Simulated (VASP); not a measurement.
# Zn17Se15 (a cell with a defect) in VASP: single point with PBE

Aim: the single point of Zn17Se15 (a cell with a defect) with PBE.

Everything below comes from runs of VASP 6.6.1. Logs are shortened: lines on timing, memory, paths and dates and some standing lists are left out, and cuts for length are marked.

### 1 The cell of the first run

The cell holds a defect, 32 atoms: a = 9.812 Å, b = 9.812 Å, c = 9.812 Å, α = 109.47°, β = 109.47°, γ = 109.47°.

### 2 Single point, PBE

Contents of INCAR:

```
ALGO = Normal ; EDIFF = 1E-6
ENCUT = 400 ; GGA = PE
GGA_COMPAT = False ; ISIF = 2
ISMEAR = 0 ; LASPH = True
LCHARG = False ; LREAL = Auto
LWAVE = False ; NBANDS = 169
NELM = 120 ; PREC = Accurate
SIGMA = 0.01
```

Contents of KPOINTS:

```
Automatic mesh
0
Gamma
  1 1 1
  0.25 0.25 0.25
```

Contents of POSCAR:

```
Zn17Se15
1.0
   -5.6648850000      5.6648850000     -5.6648850000
    5.6648850000      5.6648850000      5.6648850000
    5.6648850000     -5.6648850000     -5.6648850000
Zn Se
17 15
Direct
   -0.0001425267      0.0002582163     -0.0001425267
    0.0001425267      0.2500000000      0.7504007430
    0.0001425267      0.5004007430      0.5000000000
   -0.0001425267      0.7498574733      0.2502582163
    0.2495992570     -0.0004007430      0.7497417837
    0.2465550010      0.2500000000      0.5000000000
    0.2495992570      0.4997417837      0.2495992570
    0.2502582163      0.7498574733     -0.0001425267
    0.5000000000     -0.0034449990      0.5000000000
    0.5000000000      0.2500000000      0.2465550010
    0.5000000000      0.5004007430      0.0001425267
    0.5000000000      0.7501425267      0.7504007430
    0.7497417837     -0.0004007430      0.2495992570
    0.7504007430      0.2500000000      0.0001425267
    0.7534449990      0.5034449990      0.7534449990
    0.7504007430      0.7501425267      0.5000000000
    0.5000000000      0.2500000000      0.5000000000
   -0.0015931432     -0.0017798558      0.2482201442
    0.0000000000      0.2500000000      0.0000000000
    0.0015931432      0.4998132874      0.7498132874
    0.0000000000      0.7500000000      0.5000000000
    0.2482201442     -0.0017798558     -0.0015931432
    0.2501867126      0.2500000000      0.7517798558
    0.2501867126      0.5017798558      0.5000000000
    0.2482201442      0.7484068568      0.2482201442
    0.5000000000      0.0001867126      0.7517798558
    0.5000000000      0.5017798558      0.2501867126
    0.5000000000      0.7500000000      0.0000000000
    0.7517798558      0.0001867126      0.5000000000
    0.7517798558      0.2500000000      0.2501867126
    0.7498132874      0.4998132874      0.0015931432
    0.7498132874      0.7515931432      0.7498132874
```

Potentials or basis: VASP PAW PBE potentials, release 64 (Zn, Se).

Launch:

```
$ cat potpaw_PBE.64/Zn/POTCAR potpaw_PBE.64/Se/POTCAR > POTCAR
$ mpirun -np 1 vasp_std > vasp.out
```

OUTCAR:

```text
EDIFF = 1E-6
   ENCUT = 400
   GGA = PE
   ISIF = 2
   ISMEAR = 0
   LASPH = True
   LREAL = Auto
   NELM = 120
   PREC = Accurate

 ion  position               nearest neighbor table
   1  1.000  0.000  1.000-  22 2.45  18 2.45  32 2.45  19 2.45
   2  0.000  0.250  0.750-  29 2.45  20 2.45  23 2.45  19 2.45
   3  0.000  0.500  0.500-  30 2.45  20 2.45  24 2.45  21 2.45
   4  1.000  0.750  0.250-  18 2.45  25 2.45  31 2.45  21 2.45
   5  0.250  1.000  0.750-  23 2.45  26 2.45  22 2.45  21 2.45
   6  0.247  0.250  0.500-  18 2.46  23 2.46  24 2.46  17 2.49
[... 24 lines left out ...]
  31  0.750  0.500  0.002-  11 2.45  14 2.45   4 2.45  15 2.46
  32  0.750  0.752  0.750-  12 2.45  16 2.45   1 2.45  15 2.46

  LATTYP: Found a body centered cubic cell.
 ALAT       =    11.3297700000

  Lattice vectors:

 A1 = (  -5.6648850000,   5.6648850000,  -5.6648850000)
 A2 = (   5.6648850000,   5.6648850000,   5.6648850000)
 A3 = (   5.6648850000,  -5.6648850000,  -5.6648850000)

Analysis of symmetry for initial positions (statically):
=====================================================================
 Subroutine PRICEL returns:
 Original cell was already a primitive cell.

 Routine SETGRP: Setting up the symmetry group for a
 body centered cubic supercell.

 Subroutine GETGRP returns: Found 24 space group operations
 (whereof  2 operations were pure point group operations)
 out of a pool of 48 trial point group operations.

The static configuration has the point symmetry C_1h.
 The point group associated with its full space group is T_d .

Analysis of symmetry for dynamics (positions and initial velocities):
=====================================================================
 Subroutine PRICEL returns:
 Original cell was already a primitive cell.

 Routine SETGRP: Setting up the symmetry group for a
 body centered cubic supercell.

 Subroutine GETGRP returns: Found 24 space group operations
 (whereof  2 operations were pure point group operations)
 out of a pool of 48 trial point group operations.

The dynamic configuration has the point symmetry C_1h.
 The point group associated with its full space group is T_d .

 Subroutine INISYM returns: Found 24 space group operations
 (whereof  2 operations are pure point group operations),
 and found     1 'primitive' translations

----------------------------------------------------------------------------------------

                                     Primitive cell

  volume of cell :     727.1655

  direct lattice vectors                    reciprocal lattice vectors
    -5.664885000  5.664885000 -5.664885000     0.000000000  0.088263045 -0.088263045
     5.664885000  5.664885000  5.664885000     0.088263045  0.088263045  0.000000000
     5.664885000 -5.664885000 -5.664885000     0.088263045  0.000000000 -0.088263045

  length of vectors
     9.811868639  9.811868639  9.811868639     0.124822795  0.124822795  0.124822795

  position of ions in fractional coordinates (direct lattice)
     0.999857473  0.000258216  0.999857473
     0.000142527  0.250000000  0.750400743
     0.000142527  0.500400743  0.500000000
     0.999857473  0.749857473  0.250258216
     0.249599257  0.999599257  0.749741784
     0.246555001  0.250000000  0.500000000
[... 24 lines left out ...]
     0.749813287  0.499813287  0.001593143
     0.749813287  0.751593143  0.749813287

  ion indices of the primitive-cell ions
   primitive index   ion index
                 1           1
                 2           2
                 3           3
                 4           4
                 5           5
                 6           6
[... 24 lines left out ...]
                31          31
                32          32

----------------------------------------------------------------------------------------

 KPOINTS: Automatic mesh

Automatic generation of k-mesh.
 Grid dimensions read from file:
 generate k-points for:    1    1    1

 Generating k-lattice:

  Cartesian coordinates                     Fractional coordinates (reciprocal lattice)
     0.000000000  0.088263045 -0.088263045     1.000000000  0.000000000  0.000000000
     0.088263045  0.088263045  0.000000000     0.000000000  1.000000000  0.000000000
     0.088263045  0.000000000 -0.088263045     0.000000000  0.000000000  1.000000000

  Length of vectors
     0.124822795  0.124822795  0.124822795

  Shift w.r.t. Gamma in fractional coordinates (k-lattice)
     0.250000000  0.250000000  0.250000000

 Subroutine IBZKPT returns following result:
 ===========================================

 Found      1 irreducible k-points:

 Following reciprocal coordinates:
            Coordinates               Weight
  0.250000  0.250000  0.250000      2.000000
   k-points           NKPTS =      1   k-points in BZ     NKDIM =      1   number of bands    NBANDS=    169
   number of dos      NEDOS =    301   number of ions     NIONS =     32
   total plane-waves  NPLWV = 262144
   dimension x,y,z NGX =    64 NGY =   64 NGZ =   64
   dimension x,y,z NGXF=   128 NGYF=  128 NGZF=  128
   ions per type =              17  15
   NGX,Y,Z   is equivalent  to a cutoff of  10.84, 10.84, 10.84 a.u.
   NGXF,Y,Z  is equivalent  to a cutoff of  21.69, 21.69, 21.69 a.u.
 SYSTEM =  unknown system
   PREC   = accura    normal or accurate (medium, high low for compatibility)
   ISTART =      0    job   : 0-new  1-cont  2-samecut
   ICHARG =      2    charge: 1-file 2-atom 10-const
   ISPIN  =      1    spin polarized calculation?
   LNONCOLLINEAR =      F non collinear calculations
   LSORBIT =      F    spin-orbit coupling
   LASPH  =      T    aspherical Exc in radial PAW
   ENCUT  =  400.0 eV  29.40 Ry    5.42 a.u.  16.00 16.00 16.00*2*pi/ulx,y,z
   NELM   =    120;   NELMIN=  2; NELMDL= -5     # of ELM steps
   EDIFF  = 0.1E-05   stopping-criterion for ELM
   LREAL  =      T    real-space projection
   EDIFFG = 0.1E-04   stopping-criterion for IOM
   NSW    =      0    number of steps for IOM
   IBRION =     -1    ionic relax: 0-MD 1-quasi-New 2-CG
   NFREE  =      0    steps in history (QN), initial steepest desc. (CG)
   ISIF   =      2    stress and relaxation
   ISYM   =      2    0-nonsym 1-usesym 2-fastsym
   POTIM  = 0.5000    time-step for ionic-motion
   TEBEG  =    0.0;   TEEND  =   0.0 temperature during run
   PSTRESS=    0.0 pullay stress
   NELECT =     294.0000    total number of electrons
   NUPDOWN=      -1.0000    fix difference up-down
   EMIN   =  10.00;   EMAX   =-10.00  energy-range for DOS
   EFERMI =   0.00;   METHOD = LEGACY
   ISMEAR =     0;   SIGMA  =   0.01  broadening in eV -4-tet -1-fermi 0-gaus
   EFERMI_NEDOS =   21; number of points for ismear=-14 and -15
   IALGO  =     38    algorithm
   IMIX   =      4    mixing-type and parameters
     AMIX     =   0.40;   BMIX     =  1.00
     AMIX_MAG =   1.60;   BMIX_MAG =  1.00
  volume/ion in A,a.u.               =      22.72       153.35
  Fermi-wavevector in a.u.,A,eV,Ry     =   1.210541  2.287591 19.938108  1.465410
  Thomas-Fermi vector in A             =   2.346085
   LORBIT       =      0    0 simple, 1 ext, 2 COOP (PROOUT), +10 PAW based schemes
   GGA     = PE    functional components
   LHFCALC =     F    Hartree Fock is set to
   AEXX    =    0.0000 exact exchange contribution
   IVDW    =     0    specifies the selected vdW correction
   LEPSILON=     F    determine dielectric tensor
   LRPA    =     F    only Hartree local field effects (RPA)
 non-spin polarized calculation
 Gauss-broadening in eV      SIGMA  =   0.01
  energy-cutoff  :      400.00
  volume of cell :      727.17
 maximum number of plane-waves:     13172
 NGX is ok and might be reduce to    64
   NGX = 31   NGY = 31   NGZ = 31

 number of electron     294.0000640 magnetization

 Free energy of the ion-electron system (eV)
  ---------------------------------------------------
  ext. energy  EPLUGINS =         0.00000000
  ---------------------------------------------------
  free energy    TOTEN  =       -88.45501518 eV

  energy without entropy =      -88.43958895  energy(sigma->0) =      -88.44730206

 E-fermi :   3.1197     XC(G=0):  -9.3226

 val. band max:        1.0137092131   @ k =   0.2500   0.2500   0.2500
 cond. band min:       3.1227266284   @ k =   0.2500   0.2500   0.2500
 fundamental gap:      2.1090174153
 Fermi energy:         3.1196811884

 k-point     1 :       0.2500    0.2500    0.2500
  band No.  band energies     occupation
      1     -11.4206      2.00000
      2     -11.4206      2.00000
      3     -11.4206      2.00000
      4     -11.2794      2.00000
      5     -10.8720      2.00000
      6     -10.8720      2.00000
[... 151 lines left out ...]
    158       5.2407      0.00000
    159       5.2407      0.00000
 [bands above 159 left out]

------------------------ aborting loop because EDIFF is reached ----------------------------------------

  FORCE on cell =-STRESS in cart. coord.  units (eV):
  Direction    XX          YY          ZZ          XY          YZ          ZX
  --------------------------------------------------------------------------------------
  -------------------------------------------------------------------------------------
  Total       13.3887858     13.3887858     13.3887858     -0.0000000      0.0000000     -0.0000000
  in kB       29.4997607     29.4997607     29.4997607     -0.0000000      0.0000000     -0.0000000
  external PRESSURE =      29.4997607 kB  Pullay stress =       0.0000000 kB

 VOLUME and BASIS-vectors are now :
 -----------------------------------------------------------------------------
  energy-cutoff  :      400.00
  volume of cell :      727.17
      direct lattice vectors                 reciprocal lattice vectors
    -5.664885000  5.664885000 -5.664885000     0.000000000  0.088263045 -0.088263045
     5.664885000  5.664885000  5.664885000     0.088263045  0.088263045  0.000000000
     5.664885000 -5.664885000 -5.664885000     0.088263045  0.000000000 -0.088263045

 POSITION                                       TOTAL-FORCE (eV/Angst)
 -----------------------------------------------------------------------------------
      0.00146      0.00146    -11.32669         0.001614      0.001614     -0.000740
      5.66635     -2.83391     -2.83552         0.001614     -0.001614      0.000740
      5.66635      0.00308      0.00146         0.001614     -0.000740      0.001614
      0.00146      8.49425     -2.83391         0.001614      0.000740     -0.001614
      8.49586      2.82936      0.00146        -0.001614      0.000740      0.001614
      2.85196     -0.01952     -2.81293        -0.000853      0.000853     -0.000853
[... 24 lines left out ...]
     -1.40720      7.06997     -1.42525        -0.000141     -0.000204      0.000141
      4.25769      4.25769     -4.23752        -0.000141     -0.000141      0.000204
 -----------------------------------------------------------------------------------
    total drift:                                0.000033      0.000039     -0.000033

  FREE ENERGIE OF THE ION-ELECTRON SYSTEM (eV)
  ---------------------------------------------------
  free  energy   TOTEN  =       -88.4550151776 eV

  energy  without entropy=      -88.4395889456  energy(sigma->0) =      -88.44730206
```

Wall time 3.9 min (1 thread of Intel Xeon 8481C, shared host); peak memory 0.58 GiB.

What came out:

* Free energy: -88.4550 eV
* Pressure: 2.9 GPa
* Band gap on the k mesh: zero (filled and empty bands touch)

Forces on the atoms (eV/Å):
```
Zn   0.002  0.002 -0.001
Zn   0.002 -0.002  0.001
Zn   0.002 -0.001  0.002
Zn   0.002  0.001 -0.002
Zn  -0.002  0.001  0.002
Zn  -0.001  0.001 -0.001
Zn  -0.002 -0.002 -0.001
Zn   0.001  0.002 -0.002
Zn   0.001  0.001  0.001
Zn   0.001 -0.001 -0.001
Zn  -0.001  0.002  0.002
Zn  -0.001 -0.002 -0.002
Zn   0.001 -0.002  0.002
Zn  -0.002  0.002  0.001
Zn  -0.001 -0.001  0.001
Zn  -0.002 -0.001 -0.002
Zn   0.000  0.000  0.000
Se   0.000  0.000  0.000
Se   0.000  0.000  0.000
Se   0.000  0.000  0.000
Se   0.000  0.000  0.000
Se   0.000  0.000  0.000
Se   0.000  0.000  0.000
Se   0.000  0.000  0.000
Se   0.000  0.000  0.000
Se   0.000  0.000  0.000
Se   0.000  0.000  0.000
Se   0.000  0.000  0.000
Se   0.000  0.000  0.000
Se   0.000  0.000  0.000
Se   0.000  0.000  0.000
Se   0.000  0.000  0.000
```

Levels at points of the mesh, in eV from the Fermi level:
```
           k point  band 144  band 145  band 146  band 147  band 148  band 149
(0.25, 0.25, 0.25)     -2.11     -2.11     -2.11      0.00      0.00      0.00
```

Caveat: the k points lie up to 0.78 Å⁻¹ apart.

The gap in the log of VASP goes by the Fermi energy; the results here count the filled bands.